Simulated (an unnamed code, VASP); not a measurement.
# Cross-check of GaP between VASP and the unnamed code

One calculation is typed for both programs; each brings its own data sets. How far apart do they land? The cell is taken from a series of runs on this material, whose earlier steps may have relaxed, scaled, displaced or heated it; both programs get it as it stands.

Program: the unnamed code. Level of theory: plane waves, with VASP 6.6.1 beside it; PBE. Results are calculated unless marked as measured.

## Step 1: Starting point

The structure is orthorhombic, space group Imm2 (No. 44). The conventional cell has a = 3.892 Å, b = 4.049 Å, c = 5.414 Å, α = 90.00°, β = 90.00°, γ = 90.00°. Nearest to P lie 4 Ga at 2.39 to 2.42 Å. Ga has 4 P at 2.39 to 2.42 Å nearest. Farther neighbours are not listed.

As a file:

```
P Ga
1.0
     0.05566    2.80773    2.70717
     2.80773    0.05566    2.70717
     2.86339    2.86339    0.00000
P Ga
1 1
Direct
  0.75247 0.75247 0.74753
  0.99753 0.99753 0.00247
```

## Step 2: VASP: zone-centre phonons, PBE

Second derivatives magnify differences that forces hide, and they need a tight electronic threshold.

Lines of VASP's logs that name or quote its potential files are left out.

Contents of INCAR:

```
SYSTEM = GaP
PREC = Accurate
ENCUT = 500
EDIFF = 1E-08
NELM = 120
ISMEAR = 0
SIGMA = 0.01
LREAL = .FALSE.
ALGO = Normal
GGA = PE
NBANDS = 15
LORBIT = 11
LWAVE = .FALSE.
LCHARG = .FALSE.
ISIF = 2
IBRION = 8
LASPH = .TRUE.
GGA_COMPAT = .FALSE.
EFERMI = MIDGAP
KPAR = 2
```

Contents of POSCAR:

```
GaP
1.0
    0.0556608257      2.8077295074      2.7071691892
    2.8077295074      0.0556608257      2.7071691892
    2.8633903332      2.8633903332      0.0000000001
P Ga
1 1
Direct
    0.7524686781      0.7524686781      0.7475313219
    0.9975313219      0.9975313219      0.0024686781
```

Contents of KPOINTS:

```
Automatic mesh
0
Gamma
12 12 12
0 0 0
```

The projector-augmented-wave data sets are P and Ga_d (PBE family, release 64).

Started as:

```console
$ mpirun -np 2 vasp_std
```

Numbers of over 12 decimals in the logs are rounded to 6 here.

The log of the run:

```text
[banner, memory and clock lines left out]
running    2 mpi-ranks, on    1 nodes
 distrk:  each k-point on    1 cores,    2 groups
 distr:  one band on    1 cores,    1 groups

 POSCAR found type information on POSCAR P Ga
 POSCAR found :  2 types and       2 ions
 LDA part: xc-table for (Slater+PW92), standard interpolation
 POSCAR, INCAR and KPOINTS ok, starting setup
 FFT: planning ... GRIDC
 FFT: planning ... GRID_SOFT
 FFT: planning ... GRID
 WAVECAR not read
 entering main loop
       N       E                     dE             d eps       ncg     rms          rms(c)
DAV:   1     0.806380280522E+02    0.80638E+02   -0.89067E+03  8560   0.164E+03
DAV:   2    -0.307198455309E+01   -0.83710E+02   -0.79926E+02  9562   0.313E+02
DAV:   3    -0.925246235915E+01   -0.61805E+01   -0.61566E+01 10535   0.682E+01
DAV:   4    -0.935732745721E+01   -0.10487E+00   -0.10483E+00 10505   0.971E+00
DAV:   5    -0.935937026672E+01   -0.20428E-02   -0.20427E-02 11036   0.116E+00    0.401E+00
DAV:   6    -0.912491342529E+01    0.23446E+00   -0.40170E-01 12955   0.105E+01    0.262E+00
DAV:   7    -0.910159032559E+01    0.23323E-01   -0.90325E-02 11102   0.203E+00    0.107E+00
DAV:   8    -0.910193923184E+01   -0.34891E-03   -0.13096E-02 10374   0.143E+00    0.157E-01
DAV:   9    -0.910234252864E+01   -0.40330E-03   -0.13670E-03 10892   0.549E-01    0.886E-02
DAV:  10    -0.910241601075E+01   -0.73482E-04   -0.11474E-04 12469   0.106E-01    0.443E-02
DAV:  11    -0.910249038917E+01   -0.74378E-04   -0.99621E-05  9940   0.888E-02    0.485E-03
DAV:  12    -0.910249022100E+01    0.16817E-06   -0.42549E-06 10918   0.268E-02    0.299E-03
DAV:  13    -0.910249060620E+01   -0.38520E-06   -0.10203E-06 10495   0.741E-03    0.151E-03
DAV:  14    -0.910249057067E+01    0.35527E-07   -0.56374E-08 10994   0.278E-03    0.816E-04
DAV:  15    -0.910249057901E+01   -0.83396E-08   -0.77210E-09  8092   0.617E-04
   1 F= -.91024906E+01 E0= -.91024906E+01  d E =0.000000E+00
 Linear response reoptimize wavefunctions to high precision
DAV:   1    -0.910249058364E+01   -0.46239E-08   -0.13306E-09  8161   0.413E-04
DAV:   2    -0.910249058366E+01   -0.28194E-10   -0.21505E-10  5950   0.130E-04
 Linear response DOF=           4
 Linear response progress:
  Degree of freedom:   1/  4
       N       E                     dE             d eps       ncg     rms          rms(c)
RMM:   1    -0.512223650423E-01   -0.51222E-01    0.56855E-03 60284   0.169E+00
RMM:   2    -0.473555623399E-01    0.38668E-02   -0.55280E-03 47757   0.493E-01    0.115E-01
RMM:   3    -0.474673598712E-01   -0.11180E-03   -0.40619E-04 52711   0.154E-01    0.575E-02
RMM:   4    -0.478198255303E-01   -0.35247E-03   -0.61165E-05 52123   0.598E-02    0.113E-02
RMM:   5    -0.478550165134E-01   -0.35191E-04   -0.76615E-06 55495   0.213E-02    0.702E-03
RMM:   6    -0.478372466541E-01    0.17770E-04   -0.15099E-06 51671   0.799E-03    0.387E-03
RMM:   7    -0.478369598049E-01    0.28685E-06   -0.26121E-07 54388   0.317E-03    0.404E-04
RMM:   8    -0.478347472959E-01    0.22125E-05   -0.35942E-08 52906   0.998E-04    0.174E-04
RMM:   9    -0.478342635360E-01    0.48376E-06   -0.60471E-09 54139   0.349E-04    0.339E-05
RMM:  10    -0.478343881803E-01   -0.12464E-06    0.17797E-10 53009   0.123E-04    0.677E-06
RMM:  11    -0.478344073354E-01   -0.19155E-07   -0.92902E-10 53746   0.506E-05    0.545E-06
RMM:  12    -0.478344031828E-01    0.41527E-08   -0.65154E-09 54181   0.223E-05    0.717E-07
 first order change of Fermi-energy   0.89995E-04
 force on displaced ion       1 direction 1 :  -8.744   0.526  -0.000
 Linear response progress:
  Degree of freedom:   2/  4
       N       E                     dE             d eps       ncg     rms          rms(c)
RMM:   1    -0.506715280672E-01   -0.50672E-01    0.70184E-03 18772   0.167E+00
RMM:   2    -0.471700067126E-01    0.35015E-02   -0.55265E-03 15387   0.475E-01    0.111E-01
RMM:   3    -0.472398068272E-01   -0.69800E-04   -0.39572E-04 16996   0.150E-01    0.556E-02
RMM:   4    -0.475654496121E-01   -0.32564E-03   -0.58681E-05 16700   0.581E-02    0.110E-02
RMM:   5    -0.476016671583E-01   -0.36218E-04   -0.77924E-06 17688   0.205E-02    0.699E-03
RMM:   6    -0.475849562790E-01    0.16711E-04   -0.15824E-06 16694   0.801E-03    0.355E-03
RMM:   7    -0.475852364442E-01   -0.28017E-06   -0.23339E-07 16432   0.343E-03    0.796E-04
RMM:   8    -0.475835893179E-01    0.16471E-05   -0.42265E-08 16857   0.128E-03    0.292E-04
RMM:   9    -0.475829181893E-01    0.67113E-06   -0.46314E-09 17273   0.467E-04    0.450E-05
RMM:  10    -0.475829197998E-01   -0.16105E-08   -0.33108E-09 16646   0.173E-04    0.160E-05
 first order change of Fermi-energy  -0.62820E+00
 force on displaced ion       1 direction 3 :   0.000   0.000  -8.796
 Linear response progress:
  Degree of freedom:   3/  4
       N       E                     dE             d eps       ncg     rms          rms(c)
RMM:   1    -0.164147027192E+00   -0.16415E+00    0.68745E-02 32842   0.797E+00
RMM:   2    -0.162783197601E+00    0.13638E-02   -0.25385E-02 50919   0.139E+00    0.504E-02
RMM:   3    -0.163104146830E+00   -0.32095E-03   -0.34220E-03 53301   0.409E-01    0.381E-02
RMM:   4    -0.162891589937E+00    0.21256E-03   -0.12145E-03 55602   0.170E-01    0.130E-02
RMM:   5    -0.162882543366E+00    0.90466E-05   -0.53802E-05 56053   0.454E-02    0.520E-03
RMM:   6    -0.162890725668E+00   -0.81823E-05   -0.10472E-05 53837   0.172E-02    0.818E-04
RMM:   7    -0.162895698126E+00   -0.49725E-05   -0.32022E-06 55017   0.707E-03    0.162E-04
RMM:   8    -0.162895730290E+00   -0.32164E-07   -0.21500E-06 55669   0.296E-03    0.513E-05
RMM:   9    -0.162895657758E+00    0.72532E-07   -0.10381E-06 54527   0.123E-03    0.151E-05
RMM:  10    -0.162895646280E+00    0.11478E-07   -0.40577E-07 56051   0.563E-04    0.104E-05
RMM:  11    -0.162895678621E+00   -0.32342E-07   -0.18790E-07 53959   0.253E-04    0.538E-06
RMM:  12    -0.162895658438E+00    0.20184E-07   -0.13965E-07 55728   0.123E-04    0.209E-06
RMM:  13    -0.162895650816E+00    0.76213E-08   -0.11508E-07 56277   0.605E-05    0.218E-06
RMM:  14    -0.162895647196E+00    0.36205E-08   -0.19347E-08 54191   0.316E-05    0.543E-07
 first order change of Fermi-energy   0.67640E-05
 force on displaced ion       2 direction 1 :  -8.777   0.524  -0.004
 Linear response progress:
  Degree of freedom:   4/  4
       N       E                     dE             d eps       ncg     rms          rms(c)
RMM:   1    -0.163796356651E+00   -0.16380E+00    0.85892E-02 10577   0.804E+00
RMM:   2    -0.162603574757E+00    0.11928E-02   -0.24953E-02 16054   0.137E+00    0.497E-02
RMM:   3    -0.162905780119E+00   -0.30221E-03   -0.38899E-03 16970   0.424E-01    0.364E-02
RMM:   4    -0.162718583914E+00    0.18720E-03   -0.15187E-03 17716   0.176E-01    0.148E-02
RMM:   5    -0.162685045482E+00    0.33538E-04   -0.46035E-05 17869   0.449E-02    0.492E-03
RMM:   6    -0.162690904426E+00   -0.58589E-05   -0.51447E-06 17369   0.168E-02    0.863E-04
RMM:   7    -0.162696344321E+00   -0.54399E-05   -0.12376E-06 17530   0.696E-03    0.246E-04
RMM:   8    -0.162697448572E+00   -0.11043E-05   -0.47977E-07 17812   0.298E-03    0.864E-05
RMM:   9    -0.162697400886E+00    0.47686E-07   -0.10207E-07 17415   0.122E-03    0.249E-05
RMM:  10    -0.162697325251E+00    0.75636E-07   -0.98312E-08 17625   0.549E-04    0.123E-05
RMM:  11    -0.162697398760E+00   -0.73509E-07   -0.93533E-09 17450   0.256E-04    0.481E-06
RMM:  12    -0.162697400908E+00   -0.21486E-08   -0.30567E-08 18013   0.120E-04    0.255E-06
 first order change of Fermi-energy   0.62899E+00
 force on displaced ion       2 direction 3 :   0.000   0.000  -8.819
 Linear response finished
```

Hardware: 2 MPI ranks of Intel Xeon Platinum 8375C at 2.90GHz (Ice Lake), shared host.

OUTCAR, selected parts (step 2):

```text
ion  position               nearest neighbor table
   1  0.752  0.752  0.748-   2 2.39   2 2.39   2 2.42   2 2.42
   2  0.998  0.998  0.002-   1 2.39   1 2.39   1 2.42   1 2.42

  LATTYP: Found a body centered orthorhombic cell.
 ALAT       =     3.8920128542
 B/A-ratio  =     1.0404501720
 C/A-ratio  =     1.3911409291

 Subroutine GETGRP returns: Found  4 space group operations
 (whereof  4 operations were pure point group operations)

The static configuration has the point symmetry C_2v.

 Found    280 irreducible k-points:

   k-points           NKPTS =    280   k-points in BZ     NKDIM =    280   number of bands    NBANDS=     15

   dimension x,y,z NGX =    28 NGY =   28 NGZ =   30
   dimension x,y,z NGXF=    56 NGYF=   56 NGZF=   60

   ENCUT  =  500.0 eV  36.75 Ry    6.06 a.u.   7.11  7.11  7.38*2*pi/ulx,y,z

   NELECT =      18.0000    total number of electrons

 k-points in reciprocal lattice and weights: Automatic mesh
   0.00000000  0.00000000  0.00000000       0.001
   0.08333333  0.00000000  0.00000000       0.002
   0.16666667 -0.00000000  0.00000000       0.002
   0.25000000  0.00000000  0.00000000       0.002
   0.33333333 -0.00000000  0.00000000       0.002
   0.41666667 -0.00000000 -0.00000000       0.002
   0.50000000  0.00000000  0.00000000       0.001
   0.08333333  0.08333333 -0.00000000       0.001
   0.16666667  0.08333333 -0.00000000       0.002
[...]
0.25000000  0.25000000  0.50000000       0.001
  -0.25000000  0.25000000  0.50000000       0.001

 average (electrostatic) potential at core
       1 -83.8949       2 -65.8577

  Total       -0.6395884     -0.6395884     -0.0072351     -0.6294721     -0.0000000     -0.0000000
  in kB      -24.0173971    -24.0173971     -0.2716868    -23.6375166     -0.0000000     -0.0000000
  external PRESSURE =     -16.1021603 kB  Pullay stress =       0.0000000 kB

  energy-cutoff  :      500.00
  volume of cell :       42.67
      direct lattice vectors                 reciprocal lattice vectors
     0.055660826  2.807729507  2.707169189    -0.181681512  0.181681512  0.184694773
     2.807729507  0.055660826  2.707169189     0.181681512 -0.181681512  0.184694773
     2.863390333  2.863390333  0.000000000     0.174618177  0.174618177 -0.184694773

 POSITION                                       TOTAL-FORCE (eV/Angst)
 -----------------------------------------------------------------------------------
      4.29509      4.29509      4.07412         0.000000      0.000000     -0.003367
      2.86339      2.86339      5.40097        -0.000000     -0.000000      0.003367
 -----------------------------------------------------------------------------------
    total drift:                                0.000016      0.000016      0.000735

 Eigenvectors and eigenvalues of the dynamical matrix
 ----------------------------------------------------

   1 f  =   10.283562 THz    64.613526 2PiTHz  343.022709 cm-1    42.529376 meV
             X         Y         Z           dx          dy          dz
      4.295085  4.295085  4.074120    -0.588092    0.588092    0.000000
      2.863390  2.863390  5.400972     0.392617   -0.392617   -0.000000

   2 f  =   10.016022 THz    62.932525 2PiTHz  334.098545 cm-1    41.422922 meV
             X         Y         Z           dx          dy          dz
      4.295085  4.295085  4.074120    -0.000000   -0.000000    0.831779
      2.863390  2.863390  5.400972     0.000000    0.000000   -0.555107

   3 f  =    9.683736 THz    60.844710 2PiTHz  323.014675 cm-1    40.048697 meV
             X         Y         Z           dx          dy          dz
      4.295085  4.295085  4.074120    -0.587994   -0.587994   -0.000000
      2.863390  2.863390  5.400972     0.392764    0.392764    0.000000

   4 f/i=    0.005945 THz     0.037351 2PiTHz    0.198289 cm-1     0.024585 meV
             X         Y         Z           dx          dy          dz
      4.295085  4.295085  4.074120     0.000000   -0.000000    0.555107
      2.863390  2.863390  5.400972     0.000000   -0.000000    0.831779

   5 f/i=    0.007801 THz     0.049013 2PiTHz    0.260201 cm-1     0.032261 meV
             X         Y         Z           dx          dy          dz
      4.295085  4.295085  4.074120    -0.392617    0.392617    0.000000
      2.863390  2.863390  5.400972    -0.588092    0.588092    0.000000

   6 f/i=    0.009760 THz     0.061326 2PiTHz    0.325571 cm-1     0.040366 meV
             X         Y         Z           dx          dy          dz
      4.295085  4.295085  4.074120    -0.392764   -0.392764   -0.000000
      2.863390  2.863390  5.400972    -0.587994   -0.587994   -0.000000

 ELASTIC MODULI CONTR FROM IONIC RELAXATION (kBar)
 Direction    XX          YY          ZZ          XY          YZ          ZX
 --------------------------------------------------------------------------------
 XX          -2.7525     -2.7525     -3.9018     19.1925     -0.0000      0.0000
 YY          -2.7525     -2.7525     -3.9018     19.1925      0.0000     -0.0000
 ZZ          -3.9018     -3.9018     -5.5310     27.2063     -0.0000     -0.0000
 XY          19.1925     19.1925     27.2063   -133.8245     -0.0000     -0.0000
 YZ          -0.0000      0.0000     -0.0000     -0.0000   -136.2467     40.4857
 ZX           0.0000     -0.0000     -0.0000     -0.0000     40.4857   -122.6162
 --------------------------------------------------------------------------------
```

(Continued in part 2 of 2.)

[Lines on the potential files, build, host, timing and source positions are cut from VASP's logs without a mark.]

[Logs are printed without paths, hosts, clocks, repeated set-up lines and the standing remarks that a program may print on its own settings, such as how far it seeks lower states.]

[Hosts, paths, dates, database ids (printed as entryN), source tags and the programs' standing remarks are cut or masked in the printed files.]

[VASP runs that did not converge can be left out without a line of their own.]
